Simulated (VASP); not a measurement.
# Lattice vibrations of MnS, part 2 of 4

Wanted: whether MnS is dynamically stable, and its vibrational spectrum. The start is a computed cell from the Materials Project.

VASP 6.6.1, plane waves and PAW; the level of theory is named at each step.

Still holding for the runs below: The cell holds one magnetic atom, so no antiferromagnetic order fits into it. The k-mesh is coarse for a metal.

So far. Step 2 (Relax the host): The run ended after 6 ionic steps, 0.085 eV below its first step, once forces and stress met EDIFFG = -0.02.

## 3. Relax the host again, on a new basis

Level of this step: PBEsol, spin-polarised from a ferromagnetic start (one magnetic atom a cell); plane waves and PAW (Mn, S) (VASP).

The volume changed by more than 5 %, so the plane waves of the start no longer fit; a second relaxation removes that error.

INCAR

```
SYSTEM = MnS
PREC = Accurate
ENCUT = 360
EDIFF = 1E-06
NELM = 120
ISMEAR = 0
SIGMA = 0.05
LREAL = .FALSE.
ALGO = Normal
GGA = PS
NBANDS = 16
ISPIN = 2
MAGMOM = 4 0
LASPH = .TRUE.
LMAXMIX = 4
LORBIT = 11
LWAVE = .FALSE.
LCHARG = .FALSE.
KPAR = 4
IBRION = 2
NSW = 30
ISIF = 3
EDIFFG = -0.02
POTIM = 0.4
```

POSCAR

```
MnS
1.0
    1.7714013755      1.0227190610      2.8819653806
   -1.7714013755      1.0227190610      2.8819653806
    0.0000000000     -2.0454381219      2.8819653806
Mn S
1 1
Direct
    0.0000000000      0.0000000000      0.0000000000
    0.5000000000      0.5000000000      0.5000000000
```

KPOINTS

```
Automatic mesh
0
Gamma
7 7 7
0 0 0
```

Potentials, in the order of the species: Mn and S (PBE family, release 64).

Command:

```console
$ mpirun -np 4 vasp_std
```

The program printed:

```text
[banner, memory and clock lines left out]
running    4 mpi-ranks, on    1 nodes
 distrk:  each k-point on    1 cores,    4 groups
 distr:  one band on    1 cores,    1 groups

 POSCAR found type information on POSCAR MnS
 POSCAR found :  2 types and       2 ions
 [... a notice as in an earlier step ...]

 LDA part: xc-table for (Slater+PW92), standard interpolation
 POSCAR, INCAR and KPOINTS ok, starting setup
 FFT: planning ... GRIDC
 FFT: planning ... GRID_SOFT
 FFT: planning ... GRID
 WAVECAR not read
 entering main loop
       N       E                     dE             d eps       ncg     rms          rms(c)
DAV:   1     0.421765846222E+02    0.42177E+02   -0.44333E+03  3016   0.601E+02
DAV:   2    -0.131802564526E+02   -0.55357E+02   -0.47043E+02  3200   0.146E+02
DAV:   3    -0.161311574065E+02   -0.29509E+01   -0.29033E+01  3712   0.383E+01
DAV:   4    -0.161922987402E+02   -0.61141E-01   -0.61094E-01  3312   0.529E+00
DAV:   5    -0.161945870738E+02   -0.22883E-02   -0.22882E-02  4072   0.112E+00    0.128E+01
DAV:   6    -0.153924944053E+02    0.80209E+00   -0.83706E+00  3448   0.508E+01    0.152E+01
DAV:   7    -0.149560264769E+02    0.43647E+00   -0.19220E+00  3376   0.262E+01    0.713E+00
DAV:   8    -0.149719099204E+02   -0.15883E-01   -0.51517E-02  3680   0.165E+00    0.402E+00
DAV:   9    -0.149557502594E+02    0.16160E-01   -0.20081E-02  4360   0.201E+00    0.971E-01
DAV:  10    -0.149617211756E+02   -0.59709E-02   -0.53777E-03  4080   0.659E-01    0.221E-01
DAV:  11    -0.149617563635E+02   -0.35188E-04   -0.42864E-04  4008   0.326E-01    0.113E-01
DAV:  12    -0.149617534174E+02    0.29462E-05   -0.37800E-04  4344   0.151E-01    0.104E-01
DAV:  13    -0.149617324575E+02    0.20960E-04   -0.46625E-05  4200   0.921E-02    0.354E-02
DAV:  14    -0.149617335324E+02   -0.10749E-05   -0.36015E-06  3832   0.249E-02    0.271E-02
DAV:  15    -0.149617345855E+02   -0.10531E-05   -0.31794E-06  3680   0.291E-02    0.703E-03
DAV:  16    -0.149617345076E+02    0.77900E-07   -0.39261E-07  1576   0.769E-03
   1 F= -.14961735E+02 E0= -.14960561E+02  d E =-.149617E+02  mag=     4.3476
 curvature:   0.00 expect dE= 0.000E+00 dE for cont linesearch  0.000E+00
 trial: gam= 0.00000 g(F)=  0.844E-59 g(S)=  0.338E-02 ort = 0.000E+00 (trialstep = 0.100E+01)
 search vector abs. value=  0.338E-02
 bond charge predicted
       N       E                     dE             d eps       ncg     rms          rms(c)
DAV:   1    -0.149752911750E+02   -0.13557E-01   -0.25345E-01  2896   0.746E+00    0.131E+00
DAV:   2    -0.149668145704E+02    0.84766E-02   -0.20921E-02  3344   0.249E+00    0.866E-01
DAV:   3    -0.149655295028E+02    0.12851E-02   -0.37175E-03  4112   0.805E-01    0.338E-01
DAV:   4    -0.149650537861E+02    0.47572E-03   -0.19923E-03  3672   0.302E-01    0.225E-01
DAV:   5    -0.149650921873E+02   -0.38401E-04   -0.14194E-04  4024   0.219E-01    0.136E-01
DAV:   6    -0.149651063490E+02   -0.14162E-04   -0.58253E-05  4352   0.730E-02    0.569E-02
DAV:   7    -0.149651008232E+02    0.55258E-05   -0.73837E-06  3880   0.198E-02    0.132E-02
DAV:   8    -0.149651009357E+02   -0.11250E-06   -0.98793E-07  1944   0.160E-02
   2 F= -.14965101E+02 E0= -.14963702E+02  d E =-.336643E-02  mag=     4.2253
[...]
3 F= -.14967065E+02 E0= -.14966612E+02  d E =-.533087E-02  mag=     4.1137
[...]
4 F= -.14969393E+02 E0= -.14968761E+02  d E =-.765879E-02  mag=     4.1190
[...]
5 F= -.14970026E+02 E0= -.14969532E+02  d E =-.829183E-02  mag=     4.1137
 curvature:  -1.03 expect dE=-0.363E-03 dE for cont linesearch -0.356E-03
 ZBRENT: interpolating
 opt :   2.8266  next Energy=   -14.970175 (dE=-0.844E-02)
 bond charge predicted
       N       E                     dE             d eps       ncg     rms          rms(c)
DAV:   1    -0.149710457324E+02   -0.10197E-02   -0.19721E-02  2888   0.210E+00    0.302E-01
DAV:   2    -0.149702931204E+02    0.75261E-03   -0.19572E-03  3288   0.845E-01    0.281E-01
DAV:   3    -0.149702403494E+02    0.52771E-04   -0.19207E-04  4040   0.190E-01    0.846E-02
DAV:   4    -0.149702092354E+02    0.31114E-04   -0.77542E-05  3824   0.494E-02    0.387E-02
DAV:   5    -0.149702037926E+02    0.54428E-05   -0.70275E-06  3680   0.480E-02    0.279E-02
DAV:   6    -0.149702010857E+02    0.27069E-05   -0.14108E-06  2616   0.968E-03    0.891E-03
DAV:   7    -0.149702007224E+02    0.36328E-06   -0.18323E-07  1600   0.505E-03
   6 F= -.14970201E+02 E0= -.14969691E+02  d E =-.846621E-02  mag=     4.1138
 curvature:  -0.43 expect dE=-0.158E-05 dE for cont linesearch -0.899E-06
 trial: gam= 0.00000 g(F)=  0.745E-60 g(S)=  0.366E-05 ort =-0.840E-04 (trialstep = 0.137E+01)
 search vector abs. value=  0.366E-05
 reached required accuracy - stopping structural energy minimisation
```

It took 18 s on 4 MPI ranks of Intel Xeon 6975P-C (Granite Rapids), shared host; peak memory 0.61 GiB.

Parts of OUTCAR (step 3):

```text
  LATTYP: Found a trigonal (rhomboedric) cell.
 ALAT       =     3.5340545505
 COS(alpha) =     0.4975215357

The static configuration has the point symmetry D_3d.

 Found     44 irreducible k-points:

   k-points           NKPTS =     44   k-points in BZ     NKDIM =     44   number of bands    NBANDS=     16

   ENCUT  =  360.0 eV  26.46 Ry    5.14 a.u.   5.47  5.47  5.47*2*pi/ulx,y,z

   NELECT =      13.0000    total number of electrons

 E-fermi :   7.1626

 spin component 1
 k-point     1 :       0.0000    0.0000    0.0000
  band No.  band energies     occupation
    ...
      5       3.9076      1.00000
      6       3.9076      1.00000
      7       5.1376      1.00000
      8       5.1376      1.00000
      9       5.1451      1.00000
     10      10.1756      0.00000
     11      16.1380      0.00000
     12      16.1380      0.00000
     13      16.1491      0.00000
     14      17.8969      0.00000
    ...

 k-point     2 :       0.1429    0.0000    0.0000
  band No.  band energies     occupation
    ...
      5       3.9403      1.00000
      6       3.9417      1.00000
      7       4.7736      1.00000
      8       6.0399      1.00000
      9       6.0437      1.00000
     10      11.2511      0.00000
     11      14.7894      0.00000
     12      15.9356      0.00000
     13      15.9455      0.00000
     14      17.9558      0.00000
    ...

 k-point     3 :       0.2857    0.0000    0.0000
  band No.  band energies     occupation
    ...
      3       2.2792      1.00000
      4       2.2830      1.00000
      5       4.2564      1.00000
      6       4.2579      1.00000
      7       4.8009      1.00000
      8       7.2696      0.00124
      9       7.2710      0.00108
     10      11.2204      0.00000
     11      14.2984      0.00000
     12      14.3060      0.00000
    ...

 k-point     4 :       0.4286    0.0000    0.0000
  band No.  band energies     occupation
    ...
      3       1.8135      1.00000
      4       1.8176      1.00000
      5       4.5359      1.00000
      6       4.5375      1.00000
      7       4.9978      1.00000
      8       8.1501      0.00000
      9       8.1509      0.00000
     10      10.1992      0.00000
     11      12.8848      0.00000
     12      12.8930      0.00000
    ...

  Total        0.0032840      0.0032840      0.0129647      0.0000000      0.0000000     -0.0000000
  in kB        0.1747400      0.1747400      0.6898428      0.0000000      0.0000000     -0.0000000
  external PRESSURE =       0.3464409 kB  Pullay stress =       0.0000000 kB

  energy-cutoff  :      360.00
  volume of cell :       30.11
      direct lattice vectors                 reciprocal lattice vectors
     1.746476742  1.008328817  2.849744699     0.286290672  0.165289996  0.116969542
    -1.746476742  1.008328817  2.849744699    -0.286290672  0.165289996  0.116969542
    -0.000000000 -2.016657634  2.849744699     0.000000000 -0.330579993  0.116969542

 POSITION                                       TOTAL-FORCE (eV/Angst)
 -----------------------------------------------------------------------------------
     -0.00000      0.00000      0.00000        -0.000000      0.000000      0.000000
     -0.00000      0.00000      4.27462         0.000000      0.000000     -0.000000
 -----------------------------------------------------------------------------------
    total drift:                               -0.000000     -0.000000     -0.000000

  FREE ENERGIE OF THE ION-ELECTRON SYSTEM (eV)
  ---------------------------------------------------
  free  energy   TOTEN  =       -14.9702007224 eV

  energy  without entropy=      -14.9691813880  energy(sigma->0) =      -14.96969106

 total charge
# of ion       s       p       d       tot
------------------------------------------
    1        0.254   0.276   5.008   5.537
    2        1.323   2.392   0.000   3.715
--------------------------------------------------
tot          1.576   2.668   5.008   9.252

 magnetization (x)
# of ion       s       p       d       tot
------------------------------------------
    1        0.056   0.043   3.681   3.780
    2        0.026   0.030   0.000   0.056
--------------------------------------------------
tot          0.082   0.074   3.681   3.836

[... 3 parts as in an earlier step ...]

[... 11 further parts left out ...]
```

Relaxation path:

| step | energy less that of the first step (eV) | largest force (eV/Å) | pressure (GPa) | volume (Å³) |
| --- | --- | --- | --- | --- |
| 1 | 0.0000 | 0.0000 | -1.23 | 31.33 |
| 2 | -0.0034 | 0.0000 | -1.31 | 30.89 |
| 3 | -0.0053 | 0.0000 | 2.06 | 29.62 |
| 4 | -0.0077 | 0.0000 | -0.92 | 30.38 |
| 5 | -0.0083 | 0.0000 | 0.42 | 29.99 |
| 6 | -0.0085 | 0.0000 | 0.03 | 30.11 |

| cell as run | before | after | change |
| --- | --- | --- | --- |
| a (Å) | 3.534 | 3.491 | -1.2 % |
| b (Å) | 3.534 | 3.491 | -1.2 % |
| c (Å) | 3.534 | 3.491 | -1.2 % |
| α (°) | 60.16 | 60.03 | -0.2 % |
| β (°) | 60.16 | 60.03 | -0.2 % |
| γ (°) | 60.16 | 60.03 | -0.2 % |
| volume (Å³/atom) | 15.66 | 15.06 | -3.9 % |

The relaxed structure:

```
Mn S
1.0
     1.74648    1.00833    2.84974
    -1.74648    1.00833    2.84974
     0.00000   -2.01666    2.84974
Mn S
1 1
Cartesian
  0.0000 0.0000 0.0000
  0.0000 0.0000 4.2746
```

This step gave:

- electronic cycles: 55
- free energy (TOTEN): -14.97 eV
- energy at zero smearing: -14.97 eV
- Fermi energy: 7.163 eV
- pressure: 0.03464 GPa
- moment of the cell, from the last line of the log: 4.114 μB

Spin moment in the PAW sphere by atom:

| atom | spin moment in the PAW sphere (μB) |
| --- | --- |
| Mn1 | 3.78 |
| S2 | 0.06 |

The run ended after 6 ionic steps, 0.008 eV below its first step, once forces and stress met EDIFFG = -0.02.

[end of part 2 of 4]

[Lines on the potential files, build, host, timing and source positions are cut from VASP's logs without a mark.]

[Logs are printed without paths, hosts, clocks, repeated set-up lines and the standing remarks that a program may print on its own settings, such as how far it seeks lower states.]

[Hosts, paths, dates, database ids (printed as entryN), source tags and the programs' standing remarks are cut or masked in the printed files.]

[Runs that stopped without an error message from VASP are left out.]
